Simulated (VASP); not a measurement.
## GaSe: what moves the LDA gap besides the functional

How far does the LDA gap of GaSe depend on cutoff, mesh and cell? The starting structure is a measured crystal structure from the Crystallography Open Database. Cell and atoms stay as given unless a step says otherwise.

Main program and level: VASP 6.6.1; Kohn-Sham DFT with plane waves and PAW; LDA.

The database entry behind the starting cell differs from later determinations by our own check (a about 0.4 % short), so it need not match the best structure at ambient conditions.

## (1) Starting point

It takes space group P6_3/mmc (No. 194, hexagonal). Conventional cell: a = 3.742 Å, b = 3.742 Å, c = 15.919 Å, α = 90.00°, β = 90.00°, γ = 120.00°. Nearest to Se lie 3 Ga at 2.48 Å. Ga has 1 Ga at 2.32 Å and 3 Se at 2.48 Å nearest. Farther neighbours and most contacts between anions are not listed.

As a file:

```
Se Ga
1.0
     3.74200    0.00000    0.00000
    -1.87100    3.24067    0.00000
     0.00000    0.00000   15.91900
Se Ga
4 4
Direct
  0.66667 0.33333 0.40000
  0.33333 0.66667 0.90000
  0.66667 0.33333 0.10000
  0.33333 0.66667 0.60000
  0.66667 0.33333 0.82300
  0.33333 0.66667 0.32300
  0.66667 0.33333 0.67700
  0.33333 0.66667 0.17700
```

## (2) Reference bands

Contents of INCAR:

```
SYSTEM = GaSe
PREC = Accurate
ENCUT = 350
EDIFF = 1E-06
NELM = 100
ISMEAR = 0
SIGMA = 0.03
LREAL = .FALSE.
ALGO = Normal
GGA = CA
NBANDS = 59
LORBIT = 11
LWAVE = .FALSE.
LCHARG = .FALSE.
KPAR = 4
```

Contents of POSCAR:

```
GaSe
1.0
    3.7420000000      0.0000000000      0.0000000000
   -1.8710000000      3.2406670610      0.0000000000
    0.0000000000      0.0000000000     15.9190000000
Se Ga
4 4
Direct
    0.6666666667      0.3333333333      0.4000000000
    0.3333333333      0.6666666667      0.9000000000
    0.6666666667      0.3333333333      0.1000000000
    0.3333333333      0.6666666667      0.6000000000
    0.6666666667      0.3333333333      0.8230000000
    0.3333333333      0.6666666667      0.3230000000
    0.6666666667      0.3333333333      0.6770000000
    0.3333333333      0.6666666667      0.1770000000
```

Contents of KPOINTS:

```
Automatic mesh
0
Gamma
6 6 2
0 0 0
```

Contents of KPOINTS_OPT:

```
Line mode
8
Line-mode
Reciprocal
  0.00000000   0.00000000   0.00000000 GAMMA
  0.50000000   0.00000000   0.00000000 M

  0.50000000   0.00000000   0.00000000 M
  0.33333333   0.33333333   0.00000000 K

  0.33333333   0.33333333   0.00000000 K
  0.00000000   0.00000000   0.00000000 GAMMA

  0.00000000   0.00000000   0.00000000 GAMMA
  0.00000000   0.00000000   0.50000000 A

  0.00000000   0.00000000   0.50000000 A
  0.50000000   0.00000000   0.50000000 L

  0.50000000   0.00000000   0.50000000 L
  0.33333333   0.33333333   0.50000000 H

  0.33333333   0.33333333   0.50000000 H
  0.00000000   0.00000000   0.50000000 A

  0.50000000   0.00000000   0.50000000 L
  0.50000000   0.00000000   0.00000000 M

  0.33333333   0.33333333   0.00000000 K
  0.33333333   0.33333333   0.50000000 H
```

Potentials, in the order of the species: Se and Ga_d (LDA family, release 64).

Run with:

```sh
> mpirun -np 4 vasp_std
```

The program printed:

```text
[banner, memory and clock lines left out]
running    4 mpi-ranks, on    1 nodes
 distrk:  each k-point on    1 cores,    4 groups
 distr:  one band on    1 cores,    1 groups

 POSCAR found type information on POSCAR SeGa
 POSCAR found :  2 types and       8 ions
 LDA part: xc-table for (Slater(with rela. corr.)+CA(PZ))
 , standard interpolation
 POSCAR, INCAR and KPOINTS ok, starting setup
 FFT: planning ... GRIDC
 FFT: planning ... GRID_SOFT
 FFT: planning ... GRID
 WAVECAR not read
 entering main loop
       N       E                     dE             d eps       ncg     rms          rms(c)
DAV:   1     0.625873993626E+03    0.62587E+03   -0.26105E+04  1896   0.143E+03
DAV:   2     0.761895512816E+02   -0.54968E+03   -0.50514E+03  1740   0.444E+02
DAV:   3    -0.292300402355E+02   -0.10542E+03   -0.10230E+03  2024   0.138E+02
DAV:   4    -0.357173627691E+02   -0.64873E+01   -0.64277E+01  1936   0.372E+01
DAV:   5    -0.359247416071E+02   -0.20738E+00   -0.20712E+00  2104   0.648E+00    0.780E+00
DAV:   6    -0.353735406761E+02    0.55120E+00   -0.50085E-01  2461   0.988E+00    0.465E+00
DAV:   7    -0.352377768303E+02    0.13576E+00   -0.47625E-01  1930   0.294E+00    0.624E-01
DAV:   8    -0.352373613040E+02    0.41553E-03   -0.65885E-02  1965   0.184E+00    0.386E-01
DAV:   9    -0.352366685883E+02    0.69272E-03   -0.69364E-03  2072   0.581E-01    0.166E-01
DAV:  10    -0.352365982075E+02    0.70381E-04   -0.13506E-03  1997   0.227E-01    0.691E-02
DAV:  11    -0.352366293710E+02   -0.31164E-04   -0.21010E-04  2000   0.720E-02    0.269E-02
DAV:  12    -0.352366280593E+02    0.13117E-05   -0.22759E-05  2109   0.405E-02    0.142E-02
DAV:  13    -0.352366276027E+02    0.45655E-06   -0.48462E-06  1840   0.971E-03
   1 F= -.35236628E+02 E0= -.35236628E+02  d E =-.281825E-14
 Start KPOINTS_OPT (optional k-point list driver)
k-point batch [1-14\72]
       N       E                     dE             ncg
DAV:   1     0.143948072265E+04   -0.18465E+05     1861
DAV:   2    -0.620132846609E+04   -0.76408E+04     1764
DAV:   3    -0.766343965048E+04   -0.14621E+04     1992
DAV:   4    -0.775193549252E+04   -0.88496E+02     1928
DAV:   5    -0.775481770480E+04   -0.28822E+01     2056
DAV:   6    -0.775495914640E+04   -0.14144E+00     2239
DAV:   7    -0.775496296387E+04   -0.38175E-02     2312
DAV:   8    -0.775496299374E+04   -0.29870E-04     2175
DAV:   9    -0.775496299424E+04   -0.50320E-06     1408
[...]
k-point batch [71-72\72]
       N       E                     dE             ncg
DAV:   1     0.257835793929E+05   -0.42633E+04      260
DAV:   2     0.247212627973E+05   -0.10623E+04      244
DAV:   3     0.245196126224E+05   -0.20165E+03      288
DAV:   4     0.245080476478E+05   -0.11565E+02      288
DAV:   5     0.245076613982E+05   -0.38625E+00      280
DAV:   6     0.245076463036E+05   -0.15095E-01      352
DAV:   7     0.245076459254E+05   -0.37816E-03      304
DAV:   8     0.245076459218E+05   -0.35822E-05      341
DAV:   9     0.245076459218E+05   -0.52132E-07      224
```

Elapsed: 1.7 min, on 4 MPI ranks of Intel Xeon Platinum 8488C (Sapphire Rapids), shared host; peak memory 1.1 GiB; 6.8 min of CPU time.

The logs omit lines about the potential files and the build; timing stands in the text.

OUTCAR, selected parts (step 2):

```text
ion  position               nearest neighbor table
   1  0.667  0.333  0.400-   6 2.48   6 2.48   6 2.48
   2  0.333  0.667  0.900-   5 2.48   5 2.48   5 2.48
   3  0.667  0.333  0.100-   8 2.48   8 2.48   8 2.48
   4  0.333  0.667  0.600-   7 2.48   7 2.48   7 2.48
   5  0.667  0.333  0.823-   7 2.32   2 2.48   2 2.48   2 2.48
   6  0.333  0.667  0.323-   8 2.32   1 2.48   1 2.48   1 2.48
   7  0.667  0.333  0.677-   5 2.32   4 2.48   4 2.48   4 2.48
   8  0.333  0.667  0.177-   6 2.32   3 2.48   3 2.48   3 2.48

  LATTYP: Found a hexagonal cell.
 ALAT       =     3.7420000000
 C/A-ratio  =     4.2541421700

 Subroutine GETGRP returns: Found 24 space group operations
 (whereof 12 operations were pure point group operations)

The static configuration has the point symmetry D_3d.
 The point group associated with its full space group is D_6h.

 Found     14 irreducible k-points:

   k-points           NKPTS =     14   k-points in BZ     NKDIM =     14   number of bands    NBANDS=     59

   dimension x,y,z NGX =    24 NGY =   24 NGZ =   98
   dimension x,y,z NGXF=    48 NGYF=   48 NGZF=  196

   ENCUT  =  350.0 eV  25.72 Ry    5.07 a.u.   5.71  5.71 24.28*2*pi/ulx,y,z

   NELECT =      76.0000    total number of electrons

 k-points in reciprocal lattice and weights: Automatic mesh
   0.00000000  0.00000000  0.00000000       0.014
   0.16666667  0.00000000  0.00000000       0.083
   0.33333333  0.00000000  0.00000000       0.083
   0.50000000  0.00000000  0.00000000       0.042
   0.16666667  0.16666667  0.00000000       0.083
   0.33333333  0.16666667  0.00000000       0.167
   0.33333333  0.33333333  0.00000000       0.028
   0.00000000  0.00000000  0.50000000       0.014
   0.16666667  0.00000000  0.50000000       0.083
[...]
0.33333333  0.16666667  0.50000000       0.167
   0.33333333  0.33333333  0.50000000       0.028

 average (electrostatic) potential at core
       1 -61.0937       2 -61.0937       3 -61.0937       4 -61.0937       5 -68.1506
       6 -68.1506       7 -68.1506       8 -68.1506

 E-fermi :   3.4542

 k-point     1 :       0.0000    0.0000    0.0000
  band No.  band energies     occupation
    ...
     34       2.2506      2.00000
     35       2.2506      2.00000
     36       2.3937      2.00000
     37       2.3937      2.00000
     38       3.3038      2.00000
     39       4.2920      0.00000
     40       5.3754      0.00000
     41       5.6385      0.00000
     42       5.7144      0.00000
     43       7.2153      0.00000
    ...

 k-point     2 :       0.1667    0.0000    0.0000
  band No.  band energies     occupation
    ...
     34       1.8259      2.00000
     35       1.8558      2.00000
     36       2.0424      2.00000
     37       2.0437      2.00000
     38       2.9896      2.00000
     39       5.6419      0.00000
     40       5.7271      0.00000
     41       6.0038      0.00000
     42       6.0867      0.00000
     43       7.2828      0.00000
    ...

 k-point     3 :       0.3333    0.0000    0.0000
  band No.  band energies     occupation
    ...
     34       1.2088      2.00000
     35       1.2413      2.00000
     36       1.4606      2.00000
     37       1.7774      2.00000
     38       1.9200      2.00000
     39       4.5795      0.00000
     40       5.0537      0.00000
     41       5.3281      0.00000
     42       5.5666      0.00000
     43       7.2295      0.00000
    ...

  Total       -3.0410307     -3.0410307     -0.1364205      0.0000000     -0.0000000     -0.0000000
  in kB      -25.2393055    -25.2393055     -1.1322338      0.0000000     -0.0000000     -0.0000000
  external PRESSURE =     -17.2036149 kB  Pullay stress =       0.0000000 kB

  energy-cutoff  :      350.00
  volume of cell :      193.04
      direct lattice vectors                 reciprocal lattice vectors
     3.742000000  0.000000000  0.000000000     0.267236772  0.154289222  0.000000000
    -1.871000000  3.240667061  0.000000000     0.000000000  0.308578444  0.000000000
     0.000000000  0.000000000 15.919000000     0.000000000  0.000000000  0.062818016

 POSITION                                       TOTAL-FORCE (eV/Angst)
 -----------------------------------------------------------------------------------
      1.87100      1.08022      6.36760        -0.000000     -0.000000     -0.540047
     -0.00000      2.16044     14.32710         0.000000     -0.000000     -0.540047
      1.87100      1.08022      1.59190         0.000000      0.000000      0.540047
     -0.00000      2.16044      9.55140        -0.000000      0.000000      0.540047
      1.87100      1.08022     13.10134        -0.000000      0.000000      1.226275
     -0.00000      2.16044      5.14184        -0.000000     -0.000000      1.226275
      1.87100      1.08022     10.77716        -0.000000      0.000000     -1.226275
     -0.00000      2.16044      2.81766        -0.000000     -0.000000     -1.226275
 -----------------------------------------------------------------------------------
    total drift:                               -0.000000      0.000000      0.000000

  FREE ENERGIE OF THE ION-ELECTRON SYSTEM (eV)
  ---------------------------------------------------
  free  energy   TOTEN  =       -35.2366276027 eV

  energy  without entropy=      -35.2366276027  energy(sigma->0) =      -35.23662760

 total charge
# of ion       s       p       d       tot
------------------------------------------
    1        1.477   2.331   0.030   3.838
    2        1.477   2.331   0.030   3.838
    3        1.477   2.331   0.030   3.838
    4        1.477   2.331   0.030   3.838
    5        0.914   0.768   9.991  11.673
    6        0.914   0.768   9.991  11.673
    7        0.914   0.768   9.991  11.673
    8        0.914   0.768   9.991  11.673
--------------------------------------------------
tot          9.564  12.396  40.086  62.046

[... 3 further parts left out ...]
```

Spin-orbit coupling is off here; it would split degenerate levels.

The reference gap is 0.988 eV.

## (3) Bands with cell and atoms relaxed by LDA

Against step 2 the input has another starting structure. The cell comes from a relaxation at this level, not shown (187.96 Å³).

INCAR is that of step 2.

Contents of POSCAR:

```
GaSe
1.0
    3.7168089409      0.0000000000      0.0000000000
   -1.8584044705      3.2188509639      0.0000000000
    0.0000000000      0.0000000000     15.7106102350
Se Ga
4 4
Direct
    0.6666666667      0.3333333333      0.4006625895
    0.3333333333      0.6666666667      0.9006625895
    0.6666666667      0.3333333333      0.0993374105
    0.3333333333      0.6666666667      0.5993374105
    0.6666666667      0.3333333333      0.8265753249
    0.3333333333      0.6666666667      0.3265753249
    0.6666666667      0.3333333333      0.6734246751
    0.3333333333      0.6666666667      0.1734246751
```

KPOINTS is that of step 2.

KPOINTS_OPT is that of step 2.

Run with:

```sh
> mpirun -np 4 vasp_std
```

The program printed:

```text
[... set-up lines as in an earlier step ...]
 entering main loop
       N       E                     dE             d eps       ncg     rms          rms(c)
DAV:   1     0.622477426978E+03    0.62248E+03   -0.26090E+04  1877   0.146E+03
DAV:   2     0.753817089315E+02   -0.54710E+03   -0.50282E+03  1764   0.438E+02
DAV:   3    -0.294911550058E+02   -0.10487E+03   -0.10151E+03  2016   0.138E+02
DAV:   4    -0.358801955971E+02   -0.63890E+01   -0.63318E+01  1997   0.370E+01
[...]
DAV:  11    -0.353797265199E+02   -0.29071E-04   -0.21761E-04  1912   0.773E-02    0.297E-02
DAV:  12    -0.353797261861E+02    0.33376E-06   -0.34868E-05  1992   0.526E-02    0.171E-02
DAV:  13    -0.353797258362E+02    0.34996E-06   -0.72128E-06  1992   0.109E-02
   1 F= -.35379726E+02 E0= -.35379726E+02  d E =-.304396E-15
 Start KPOINTS_OPT (optional k-point list driver)
k-point batch [1-14\72]
       N       E                     dE             ncg
DAV:   1     0.174562096238E+04   -0.18215E+05     1869
DAV:   2    -0.595777487556E+04   -0.77034E+04     1748
DAV:   3    -0.743230668556E+04   -0.14745E+04     1992
DAV:   4    -0.752205976789E+04   -0.89753E+02     2000
DAV:   5    -0.752472915970E+04   -0.26694E+01     1984
DAV:   6    -0.752487878475E+04   -0.14963E+00     2338
DAV:   7    -0.752488157619E+04   -0.27914E-02     2152
DAV:   8    -0.752488161065E+04   -0.34466E-04     2274
DAV:   9    -0.752488161122E+04   -0.57042E-06     1384
[...]
k-point batch [71-72\72]
       N       E                     dE             ncg
DAV:   1     0.256464618677E+05   -0.41297E+04      263
DAV:   2     0.245614390953E+05   -0.10850E+04      252
DAV:   3     0.243567551872E+05   -0.20468E+03      272
DAV:   4     0.243448045547E+05   -0.11951E+02      296
DAV:   5     0.243443988117E+05   -0.40574E+00      264
DAV:   6     0.243443736229E+05   -0.25189E-01      368
DAV:   7     0.243443731782E+05   -0.44463E-03      304
DAV:   8     0.243443731740E+05   -0.41930E-05      352
DAV:   9     0.243443731740E+05   -0.45478E-07      216
```

Elapsed: 1.8 min, on 4 MPI ranks; peak memory 1 GiB.

Parts of OUTCAR (step 3):

```text
  Total       -0.0266744     -0.0266744     -0.0495330      0.0000000      0.0000000      0.0000000
  in kB       -0.2273739     -0.2273739     -0.4222219      0.0000000      0.0000000      0.0000000
  external PRESSURE =      -0.2923233 kB  Pullay stress =       0.0000000 kB

 POSITION                                       TOTAL-FORCE (eV/Angst)
 -----------------------------------------------------------------------------------
      1.85840      1.07295      6.29465        -0.000000     -0.000000      0.000899
     -0.00000      2.14590     14.14996         0.000000      0.000000      0.000899
      1.85840      1.07295      1.56065         0.000000     -0.000000     -0.000899
     -0.00000      2.14590      9.41596         0.000000      0.000000     -0.000899
      1.85840      1.07295     12.98600        -0.000000      0.000000     -0.002856
     -0.00000      2.14590      5.13070        -0.000000     -0.000000     -0.002856
      1.85840      1.07295     10.57991        -0.000000     -0.000000      0.002856
     -0.00000      2.14590      2.72461        -0.000000     -0.000000      0.002856
 -----------------------------------------------------------------------------------
    total drift:                               -0.000000      0.000000     -0.000000

  FREE ENERGIE OF THE ION-ELECTRON SYSTEM (eV)
  ---------------------------------------------------
  free  energy   TOTEN  =       -35.3797258362 eV

  energy  without entropy=      -35.3797258362  energy(sigma->0) =      -35.37972584

[... 1 part as in an earlier step ...]

[... 2 further parts left out ...]
[key lines of the parts left out:]
E-fermi :   3.9242
```

With cell and atoms relaxed by LDA the gap is 0.819 eV, -0.169 eV from the reference.

## (4) Bands with no band path

Against step 2 the input has no band path (also changed: NBANDS).

INCAR: that of step 3 with these lines changed.

```diff
@@ -10,3 +10,3 @@
 GGA = CA
-NBANDS = 59
+NBANDS = 47
 LORBIT = 11
```

Contents of POSCAR:

```
GaSe
1.0
    3.7420000000      0.0000000000      0.0000000000
   -1.8710000000      3.2406670610      0.0000000000
    0.0000000000      0.0000000000     15.9190000000
Se Ga
4 4
Direct
    0.6666666667      0.3333333333      0.4000000000
    0.3333333333      0.6666666667      0.9000000000
    0.6666666667      0.3333333333      0.1000000000
    0.3333333333      0.6666666667      0.6000000000
    0.6666666667      0.3333333333      0.8230000000
    0.3333333333      0.6666666667      0.3230000000
    0.6666666667      0.3333333333      0.6770000000
    0.3333333333      0.6666666667      0.1770000000
```

KPOINTS is that of step 3.

Run with:

```sh
> mpirun -np 4 vasp_std
```

The program printed:

```text
[... set-up lines as in an earlier step ...]
 entering main loop
       N       E                     dE             d eps       ncg     rms          rms(c)
DAV:   1     0.634918452513E+03    0.63492E+03   -0.27846E+04  1395   0.181E+03
DAV:   2     0.676717794013E+02   -0.56725E+03   -0.54705E+03  1455   0.517E+02
DAV:   3    -0.295613612825E+02   -0.97233E+02   -0.94349E+02  1558   0.156E+02
DAV:   4    -0.357388492103E+02   -0.61775E+01   -0.61230E+01  1611   0.432E+01
[...]
DAV:  11    -0.352366315186E+02   -0.31843E-04   -0.30498E-04  1639   0.901E-02    0.270E-02
DAV:  12    -0.352366277460E+02    0.37726E-05   -0.39351E-05  1538   0.496E-02    0.196E-02
DAV:  13    -0.352366278266E+02   -0.80669E-07   -0.90964E-06  1517   0.132E-02
   1 F= -.35236628E+02 E0= -.35236628E+02  d E =-.891093E-14
```

Elapsed: 28 s, on 4 MPI ranks; peak memory 0.85 GiB.

OUTCAR, selected parts (step 4):

```text
  Total       -2.9982716     -2.9982716     -0.0869888      0.0000000     -0.0000000      0.0000000
  in kB      -24.8844227    -24.8844227     -0.7219715      0.0000000     -0.0000000      0.0000000
  external PRESSURE =     -16.8302723 kB  Pullay stress =       0.0000000 kB

 POSITION                                       TOTAL-FORCE (eV/Angst)
 -----------------------------------------------------------------------------------
      1.87100      1.08022      6.36760        -0.000000      0.000000     -0.540004
     -0.00000      2.16044     14.32710        -0.000000     -0.000000     -0.540004
      1.87100      1.08022      1.59190         0.000000      0.000000      0.540004
     -0.00000      2.16044      9.55140        -0.000000     -0.000000      0.540004
      1.87100      1.08022     13.10134        -0.000000     -0.000000      1.226650
     -0.00000      2.16044      5.14184         0.000000      0.000000      1.226650
      1.87100      1.08022     10.77716        -0.000000     -0.000000     -1.226650
     -0.00000      2.16044      2.81766         0.000000      0.000000     -1.226650
 -----------------------------------------------------------------------------------
    total drift:                               -0.000000      0.000000      0.000000

  FREE ENERGIE OF THE ION-ELECTRON SYSTEM (eV)
  ---------------------------------------------------
  free  energy   TOTEN  =       -35.2366278266 eV

  energy  without entropy=      -35.2366278266  energy(sigma->0) =      -35.23662783

[... 1 part as in an earlier step ...]

[... 2 further parts left out ...]
[key lines of the parts left out:]
E-fermi :   3.4508
```

With no band path the gap is 0.988 eV, +0.000 eV from the reference, read on the mesh alone.

(Continued in part 2 of 2.)

[Lines on the potential files, build, host, timing and source positions are cut from VASP's logs without a mark.]

[Logs are printed without paths, hosts, clocks, repeated set-up lines and the standing remarks that a program may print on its own settings, such as how far it seeks lower states.]

[Hosts, paths, dates, database ids (printed as entryN), source tags and the programs' standing remarks are cut or masked in the printed files.]
